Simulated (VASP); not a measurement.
# ScF3 (Pm-3m) in VASP: further runs

Runs on ScF3. Level: r2SCAN. Tasks: single point.

Program: VASP 6.6.1. These are calculated values, not measurements. Logs are shortened: lines on timing, memory, paths and dates and some standing lists are left out, and cuts for length are marked.

## (1) The cell of the first run

The structure is cubic, space group Pm-3m (No. 221). The conventional cell has a = 4.033 Å, b = 4.033 Å, c = 4.033 Å, α = 90.00°, β = 90.00°, γ = 90.00°. Sc (site symmetry m-3m) has 6 F at 2.02 Å within 2.7 Å. F (site symmetry 4/mmm) has 2 Sc at 2.02 Å within 2.7 Å.

## (2) Single point, r2SCAN

File POSCAR:

```
ScF3
1.0
    4.0333724300      0.0000000000      0.0000000000
    0.0000000000      4.0333724300      0.0000000000
    0.0000000000      0.0000000000      4.0333724300
Sc F
1 3
Direct
    0.0000000000      0.0000000000      0.0000000000
    0.5000000000      0.0000000000      0.0000000000
    0.0000000000      0.5000000000      0.0000000000
    0.0000000000      0.0000000000      0.5000000000
```

File INCAR.step1:

```
PREC = Accurate
ENCUT = 520
ISMEAR = -1
SIGMA = 0.02
LREAL = F
LASPH = T
NELM = 80
NBANDS = 24
GGA = PE
ALGO = Normal
EDIFF = 1E-4
LWAVE = T
LCHARG = F
```

File INCAR.step2:

```
PREC = Accurate
ENCUT = 520
EDIFF = 1E-6
ISMEAR = -1
SIGMA = 0.02
LREAL = F
LASPH = T
NELM = 80
ALGO = Normal
ISIF = 2
LWAVE = F
LCHARG = T
METAGGA = R2SCAN
LMIXTAU = T
LELF = T
LVHAR = T
NBANDS = 24
ISTART = 1
```

File KPOINTS:

```
regular mesh
0
Gamma
  8 8 8
```

Potentials or basis: VASP PAW PBE potentials, release 64 (Sc_sv, F).

On the command line:

```sh
cat potpaw_PBE.64/Sc_sv/POTCAR potpaw_PBE.64/F/POTCAR > POTCAR
cp INCAR.step1 INCAR
mpirun -np 1 vasp_std > vasp.out
cp INCAR.step2 INCAR
mpirun -np 1 vasp_std > vasp.out
```

OUTCAR:

```text
PREC = Accurate
   ENCUT = 520
   EDIFF = 1E-6
   ISMEAR = -1
   LREAL = F
   LASPH = T
   NELM = 80
   ISIF = 2
   METAGGA = R2SCAN
   ISTART = 1

 ion  position               nearest neighbor table
   1  0.000  0.000  0.000-   2 2.02   3 2.02   4 2.02   4 2.02   3 2.02   2 2.02
   2  0.500  0.000  0.000-   1 2.02   1 2.02
   3  0.000  0.500  0.000-   1 2.02   1 2.02
   4  0.000  0.000  0.500-   1 2.02   1 2.02

  LATTYP: Found a simple cubic cell.
 ALAT       =     4.0333724300

  Lattice vectors:

 A1 = (   4.0333724300,   0.0000000000,   0.0000000000)
 A2 = (   0.0000000000,   4.0333724300,   0.0000000000)
 A3 = (   0.0000000000,   0.0000000000,   4.0333724300)

Analysis of symmetry for initial positions (statically):
=====================================================================
 Subroutine PRICEL returns:
 Original cell was already a primitive cell.

 Routine SETGRP: Setting up the symmetry group for a
 simple cubic supercell.

 Subroutine GETGRP returns: Found 48 space group operations
 (whereof 48 operations were pure point group operations)
 out of a pool of 48 trial point group operations.

The static configuration has the point symmetry O_h .

Analysis of symmetry for dynamics (positions and initial velocities):
=====================================================================
 Subroutine PRICEL returns:
 Original cell was already a primitive cell.

 Routine SETGRP: Setting up the symmetry group for a
 simple cubic supercell.

 Subroutine GETGRP returns: Found 48 space group operations
 (whereof 48 operations were pure point group operations)
 out of a pool of 48 trial point group operations.

The dynamic configuration has the point symmetry O_h .

 Subroutine INISYM returns: Found 48 space group operations
 (whereof 48 operations are pure point group operations),
 and found     1 'primitive' translations

----------------------------------------------------------------------------------------

                                     Primitive cell

  volume of cell :      65.6153

  direct lattice vectors                    reciprocal lattice vectors
     4.033372430  0.000000000  0.000000000     0.247931481  0.000000000  0.000000000
     0.000000000  4.033372430  0.000000000     0.000000000  0.247931481  0.000000000
     0.000000000  0.000000000  4.033372430     0.000000000  0.000000000  0.247931481

  length of vectors
     4.033372430  4.033372430  4.033372430     0.247931481  0.247931481  0.247931481

  position of ions in fractional coordinates (direct lattice)
     0.000000000  0.000000000  0.000000000
     0.500000000  0.000000000  0.000000000
     0.000000000  0.500000000  0.000000000
     0.000000000  0.000000000  0.500000000

  ion indices of the primitive-cell ions
   primitive index   ion index
                 1           1
                 2           2
                 3           3
                 4           4

----------------------------------------------------------------------------------------

 KPOINTS: regular mesh

Automatic generation of k-mesh.
 Grid dimensions read from file:
 generate k-points for:    8    8    8

 Generating k-lattice:

  Cartesian coordinates                     Fractional coordinates (reciprocal lattice)
     0.030991435  0.000000000  0.000000000     0.125000000  0.000000000  0.000000000
     0.000000000  0.030991435  0.000000000     0.000000000  0.125000000  0.000000000
     0.000000000  0.000000000  0.030991435     0.000000000  0.000000000  0.125000000

  Length of vectors
     0.030991435  0.030991435  0.030991435

  Shift w.r.t. Gamma in fractional coordinates (k-lattice)
     0.000000000  0.000000000  0.000000000

 Subroutine IBZKPT returns following result:
 ===========================================

 Found     35 irreducible k-points:

 Following reciprocal coordinates:
            Coordinates               Weight
  0.000000  0.000000  0.000000      1.000000
  0.125000  0.000000  0.000000      6.000000
  0.250000  0.000000  0.000000      6.000000
  0.375000  0.000000  0.000000      6.000000
  0.500000  0.000000  0.000000      3.000000
  0.125000  0.125000  0.000000     12.000000
[... 16 lines left out ...]
  0.375000  0.375000  0.125000     24.000000
  0.500000  0.375000  0.125000     24.000000
 [... further k-points ...]
   k-points           NKPTS =     35   k-points in BZ     NKDIM =     35   number of bands    NBANDS=     24
   number of dos      NEDOS =    301   number of ions     NIONS =      4
   total plane-waves  NPLWV =  27000
   dimension x,y,z NGX =    30 NGY =   30 NGZ =   30
   dimension x,y,z NGXF=    60 NGYF=   60 NGZF=   60
   ions per type =               1   3
   NGX,Y,Z   is equivalent  to a cutoff of  12.37, 12.37, 12.37 a.u.
   NGXF,Y,Z  is equivalent  to a cutoff of  24.73, 24.73, 24.73 a.u.
 SYSTEM =  unknown system
   PREC   = accura    normal or accurate (medium, high low for compatibility)
   ISTART =      1    job   : 0-new  1-cont  2-samecut
   ICHARG =      0    charge: 1-file 2-atom 10-const
   ISPIN  =      1    spin polarized calculation?
   LNONCOLLINEAR =      F non collinear calculations
   LSORBIT =      F    spin-orbit coupling
   LASPH  =      T    aspherical Exc in radial PAW
   ENCUT  =  520.0 eV  38.22 Ry    6.18 a.u.   7.50  7.50  7.50*2*pi/ulx,y,z
   NELM   =     80;   NELMIN=  2; NELMDL=  0     # of ELM steps
   EDIFF  = 0.1E-05   stopping-criterion for ELM
   LREAL  =      F    real-space projection
   EDIFFG = 0.1E-04   stopping-criterion for IOM
   NSW    =      0    number of steps for IOM
   IBRION =     -1    ionic relax: 0-MD 1-quasi-New 2-CG
   NFREE  =      0    steps in history (QN), initial steepest desc. (CG)
   ISIF   =      2    stress and relaxation
   ISYM   =      2    0-nonsym 1-usesym 2-fastsym
   POTIM  = 0.5000    time-step for ionic-motion
   TEBEG  =    0.0;   TEEND  =   0.0 temperature during run
   PSTRESS=    0.0 pullay stress
   NELECT =      32.0000    total number of electrons
   NUPDOWN=      -1.0000    fix difference up-down
   EMIN   =  10.00;   EMAX   =-10.00  energy-range for DOS
   EFERMI =   0.00;   METHOD = LEGACY
   ISMEAR =    -1;   SIGMA  =   0.02  broadening in eV -4-tet -1-fermi 0-gaus
   EFERMI_NEDOS =   21; number of points for ismear=-14 and -15
   IALGO  =     38    algorithm
   IMIX   =      4    mixing-type and parameters
     AMIX     =   0.40;   BMIX     =  1.00
     AMIX_MAG =   1.60;   BMIX_MAG =  1.00
  volume/ion in A,a.u.               =      16.40       110.70
  Fermi-wavevector in a.u.,A,eV,Ry     =   1.288615  2.435129 22.592862  1.660528
  Thomas-Fermi vector in A             =   2.420558
   LORBIT       =      0    0 simple, 1 ext, 2 COOP (PROOUT), +10 PAW based schemes
   METAGGA = R2SCAN    functional components
   LHFCALC =     F    Hartree Fock is set to
   AEXX    =    0.0000 exact exchange contribution
   IVDW    =     0    specifies the selected vdW correction
   LEPSILON=     F    determine dielectric tensor
   LRPA    =     F    only Hartree local field effects (RPA)
 non-spin polarized calculation
  energy-cutoff  :      520.00
  volume of cell :       65.62
 maximum number of plane-waves:      1791
 NGX is ok and might be reduce to    30
   NGX = 15   NGY = 15   NGZ = 15

 number of electron      31.9999960 magnetization

 Free energy of the ion-electron system (eV)
  ---------------------------------------------------
  ext. energy  EPLUGINS =         0.00000000
  ---------------------------------------------------
  free energy    TOTEN  =       -37.62961992 eV

  energy without entropy =      -37.62961992  energy(sigma->0) =      -37.62961992

 E-fermi :  -3.5386     XC(G=0):  -8.5823

 val. band max:       -4.1419994142   @ k =   0.5000   0.5000   0.5000
 cond. band min:       2.8600904487   @ k =   0.0000   0.0000   0.0000
 fundamental gap:      7.0020898629
 Fermi energy:        -3.5385879838

 k-point     1 :       0.0000    0.0000    0.0000
  band No.  band energies     occupation
      1     -51.7933      2.00000
      2     -29.4781      2.00000
      3     -29.4781      2.00000
      4     -29.4781      2.00000
      5     -25.3088      2.00000
      6     -25.0603      2.00000
[... 16 lines left out ...]
     23      12.9161      0.00000
     24      12.9161      0.00000

 k-point     2 :       0.1250    0.0000    0.0000
  band No.  band energies     occupation
      1     -51.7926      2.00000
      2     -29.5578      2.00000
      3     -29.4775      2.00000
      4     -29.4775      2.00000
      5     -25.2687      2.00000
      6     -25.0598      2.00000
[... 16 lines left out ...]
     23      11.8196      0.00000
     24      13.0747      0.00000

 k-point     3 :       0.2500    0.0000    0.0000
  band No.  band energies     occupation
      1     -51.7909      2.00000
      2     -29.7346      2.00000
      3     -29.4761      2.00000
      4     -29.4761      2.00000
      5     -25.2353      2.00000
      6     -25.0581      2.00000
[... 16 lines left out ...]
     23      10.3516      0.00000
     24      13.4914      0.00000

 k-point     4 :       0.3750    0.0000    0.0000
  band No.  band energies     occupation
      1     -51.7892      2.00000
      2     -29.8937      2.00000
      3     -29.4747      2.00000
      4     -29.4747      2.00000
      5     -25.2236      2.00000
      6     -25.0562      2.00000
[... 16 lines left out ...]
     23       9.0550      0.00000
     24      13.9723      0.00000

 k-point     5 :       0.5000    0.0000    0.0000
  band No.  band energies     occupation
      1     -51.7885      2.00000
      2     -29.9553      2.00000
      3     -29.4741      2.00000
      4     -29.4741      2.00000
      5     -25.2199      2.00000
      6     -25.0558      2.00000
[... 451 lines left out ...]
 k-point    22 :       0.5000    0.2500    0.1250
  band No.  band energies     occupation
      1     -51.7854      2.00000
      2     -29.9521      2.00000
      3     -29.7293      2.00000
      4     -29.5516      2.00000
      5     -25.0052      2.00000
      6     -24.6652      2.00000
[... 16 lines left out ...]
     23       8.9219      0.00000
     24      11.7437      0.00000

 k-point    23 :       0.3750    0.3750    0.1250
  band No.  band energies     occupation
      1     -51.7845      2.00000
      2     -29.8895      2.00000
      3     -29.8881      2.00000
      4     -29.5507      2.00000
      5     -24.9983      2.00000
      6     -24.3719      2.00000
[... 16 lines left out ...]
     23      10.0632      0.00000
     24      10.2391      0.00000

 k-point    24 :       0.5000    0.3750    0.1250
  band No.  band energies     occupation
      1     -51.7837      2.00000
      2     -29.9504      2.00000
      3     -29.8881      2.00000
      4     -29.5501      2.00000
      5     -24.9962      2.00000
      6     -24.3602      2.00000
[... 16 lines left out ...]
     23       9.4319      0.00000
     24      10.4634      0.00000

 [... further k-points ...]
[... 5 lines left out ...]
  --------------------------------------------------------------------------------------
  -------------------------------------------------------------------------------------
  Total        0.2474030      0.2474030      0.2474030     -0.0000000     -0.0000000      0.0000000
  in kB        6.0410248      6.0410248      6.0410248     -0.0000000     -0.0000000      0.0000000
  external PRESSURE =       6.0410248 kB  Pullay stress =       0.0000000 kB

 VOLUME and BASIS-vectors are now :
 -----------------------------------------------------------------------------
  energy-cutoff  :      520.00
  volume of cell :       65.62
      direct lattice vectors                 reciprocal lattice vectors
     4.033372430  0.000000000  0.000000000     0.247931481  0.000000000  0.000000000
     0.000000000  4.033372430  0.000000000     0.000000000  0.247931481  0.000000000
     0.000000000  0.000000000  4.033372430     0.000000000  0.000000000  0.247931481

 POSITION                                       TOTAL-FORCE (eV/Angst)
 -----------------------------------------------------------------------------------
      0.00000      0.00000      0.00000         0.000000      0.000000      0.000000
      2.01669      0.00000      0.00000         0.000000      0.000000      0.000000
      0.00000      2.01669      0.00000         0.000000      0.000000      0.000000
      0.00000      0.00000      2.01669         0.000000      0.000000      0.000000
 -----------------------------------------------------------------------------------
    total drift:                                0.000000      0.000000      0.000000

  FREE ENERGIE OF THE ION-ELECTRON SYSTEM (eV)
  ---------------------------------------------------
  free  energy   TOTEN  =       -37.6296199174 eV

  energy  without entropy=      -37.6296199174  energy(sigma->0) =      -37.62961992
```

Wall time 2 min (1 thread of Intel Xeon Platinum 8488C (Sapphire Rapids), shared host); peak memory 0.19 GiB.

Results:

| Item | Value |
| --- | --- |
| Free energy | -37.6296 eV |
| Pressure | 0.6 GPa |
| Band gap on the k mesh | 7.00 eV (least direct gap 7.52 eV) |

Levels at points of the mesh, in eV from the valence-band top:
```csv
k point,band 13,band 14,band 15,band 16,band 17,band 18,band 19,band 20
"(0.00, 0.00, 0.00)",-0.57,-0.52,-0.52,-0.52,7.00,7.00,7.00,8.56
"(0.50, 0.00, 0.00)",-1.09,-0.68,-0.53,-0.53,7.04,7.84,7.84,8.59
"(0.50, 0.50, 0.00)",-1.07,-0.91,-0.91,0.00,7.88,7.88,8.49,9.26
"(0.50, 0.50, 0.50)",-2.16,0.00,0.00,0.00,8.53,8.53,8.53,11.36
```

Caveat: the PAW data sets were made with another functional, which shifts forces and pressure a little. r2SCAN opens gaps a little over a GGA but as a rule still falls short of measured ones.

## (3) Single point, r2SCAN

This run uses another cell than the first one, of 16.73 Å³/atom.

File POSCAR:

```
ScF3
1.0
    4.0600842800      0.0000000000      0.0000000000
    0.0000000000      4.0600842800      0.0000000000
    0.0000000000      0.0000000000      4.0600842800
Sc F
1 3
Direct
    0.0000000000      0.0000000000      0.0000000000
    0.5000000000      0.0000000000      0.0000000000
    0.0000000000      0.5000000000      0.0000000000
    0.0000000000      0.0000000000      0.5000000000
```

File INCAR.step1:

```
PREC = Accurate ; ENCUT = 520
ISMEAR = -1 ; SIGMA = 0.02
LREAL = F ; LASPH = T
NELM = 80 ; NBANDS = 24
GGA = PE ; ALGO = Normal
EDIFF = 1E-4 ; LWAVE = T
LCHARG = F
```

File INCAR.step2:

```
PREC = Accurate ; ENCUT = 520
EDIFF = 1E-6 ; ISMEAR = -1
SIGMA = 0.02 ; LREAL = F
LASPH = T ; NELM = 80
ALGO = Normal ; ISIF = 2
LWAVE = F ; LCHARG = F
METAGGA = R2SCAN ; LMIXTAU = T
NBANDS = 24 ; ISTART = 1
```

KPOINTS is that of step 2.

Potentials or basis: VASP PAW PBE potentials, release 64 (Sc_sv, F).

On the command line:

```sh
cat potpaw_PBE.64/Sc_sv/POTCAR potpaw_PBE.64/F/POTCAR > POTCAR
cp INCAR.step1 INCAR
mpirun -np 1 vasp_std > vasp.out
cp INCAR.step2 INCAR
mpirun -np 1 vasp_std > vasp.out
```

Wall time 1.8 min (1 thread of Intel Xeon Platinum 8488C (Sapphire Rapids), shared host); peak memory 0.2 GiB.

The run converged. Its results:

- Free energy: -37.6295 eV
- Pressure: -1.3 GPa
- Band gap on the k mesh: 6.89 eV (least direct gap 7.40 eV)

Levels at points of the mesh, in eV from the valence-band top:
| k point | band 13 | band 14 | band 15 | band 16 | band 17 | band 18 | band 19 | band 20 |
| --- | --- | --- | --- | --- | --- | --- | --- | --- |
| (0.00, 0.00, 0.00) | -0.55 | -0.51 | -0.51 | -0.51 | 6.89 | 6.89 | 6.89 | 8.38 |
| (0.50, 0.00, 0.00) | -1.06 | -0.66 | -0.52 | -0.52 | 6.93 | 7.70 | 7.70 | 8.40 |
| (0.50, 0.50, 0.00) | -1.04 | -0.88 | -0.88 | 0.00 | 7.73 | 7.73 | 8.32 | 9.05 |
| (0.50, 0.50, 0.50) | -2.10 | 0.00 | 0.00 | 0.00 | 8.36 | 8.36 | 8.36 | 11.10 |

Caveat: the PAW data sets were made with another functional, which shifts forces and pressure a little. r2SCAN opens gaps a little over a GGA but as a rule still falls short of measured ones.
